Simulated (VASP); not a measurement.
# TiSi2: pressure against volume, fitted and tested on a withheld row

System: TiSi2, 2 Ti and 4 Si in the cell, space group Fddd. From the study “TiSi2: structure and properties in VASP”.

Method: PBEsol; plane waves and PAW (Ti_sv, Si) (VASP 6.6.1). Settings shared by all rows: PAW datasets (Ti_sv, Si), PAW release PBE 64, 7×7×7 k-mesh, ENCUT 400 eV, ISMEAR 0, SIGMA 0.05 eV. No search among competing phases was made, and a listed structure need not be the one stable at ambient conditions. All values are for a static lattice at zero temperature.

Each row is one run; the cell is scaled evenly and the fractional positions agree within 0.0002.

The table, with one value held back:

```csv
volume (Å³/atom),pressure (GPa)
12.947,10.90
13.222,?
13.498,3.25
13.773,-0.01
14.049,-2.95
14.324,-5.59
14.6,-7.99
```

**Question.** What pressure should the row at volume = 13.222 Å³/atom hold? Fit a suitable law to the other rows.

**Law.** The bulk modulus is B = −dP/d ln V, and it changes with volume, so the pressure is fitted as a parabola in u = ln(V/13.773). In symbols, P = c0 + c1 u + c2 u², with pressure in GPa.

**Fit.** Least squares on 6 rows gives c0 = -0.0045236, c1 = -155.825 and c2 = 329.115.

```csv
volume (Å³/atom),u,computed,fit,computed − fit
12.947,-0.061846,10.90,10.891,0.009
13.498,-0.020169,3.25,3.272,-0.022
13.773,0,-0.01,-0.005,-0.005
14.049,0.019841,-2.95,-2.967,0.017
14.324,0.039226,-5.59,-5.611,0.021
14.6,0.058311,-7.99,-7.972,-0.018
```

At V = 13.773, where u = 0, the slope gives B = −dP/d ln V = 156 GPa. The fit crosses zero pressure at u = -2.9e-5, V = 13.77 Å³/atom.

Shape and fractional positions are held, so this modulus can lie above that of a cell free to relax.

**Prediction.** At volume = 13.222 Å³/atom, u = -0.040828, so the law predicts 6.906 GPa. The computed value is 6.88 GPa, 0.026 below the prediction (0.4 % of it). The row lies between fitted rows, so this is an interpolation. The miss is 1.6 times the rms residual of the fit, 0.016.

Measured cost of this study's runs, whether or not they are used above (VASP, SCF, PBEsol, TiSi2, 6 atoms, k-mesh 7×7×7, cutoff 400 eV): 7 runs, 15 to 22 s each, on 4 MPI ranks of Intel Xeon 6975P-C (Granite Rapids), shared host.

[Lines on the potential files, build, host, timing and source positions are cut from VASP's logs without a mark.]

[Logs are printed without paths, hosts, clocks, repeated set-up lines and the standing remarks that a program may print on its own settings, such as how far it seeks lower states.]

[Hosts, paths, dates, database ids (printed as entryN), source tags and the programs' standing remarks are cut or masked in the printed files.]

[A measured line is paired with the nearest computed mode of its activity, which favours agreement.]

[In band tables of VASP the shares of atoms and orbitals are scaled to a sum of 1 inside the atoms' spheres.]
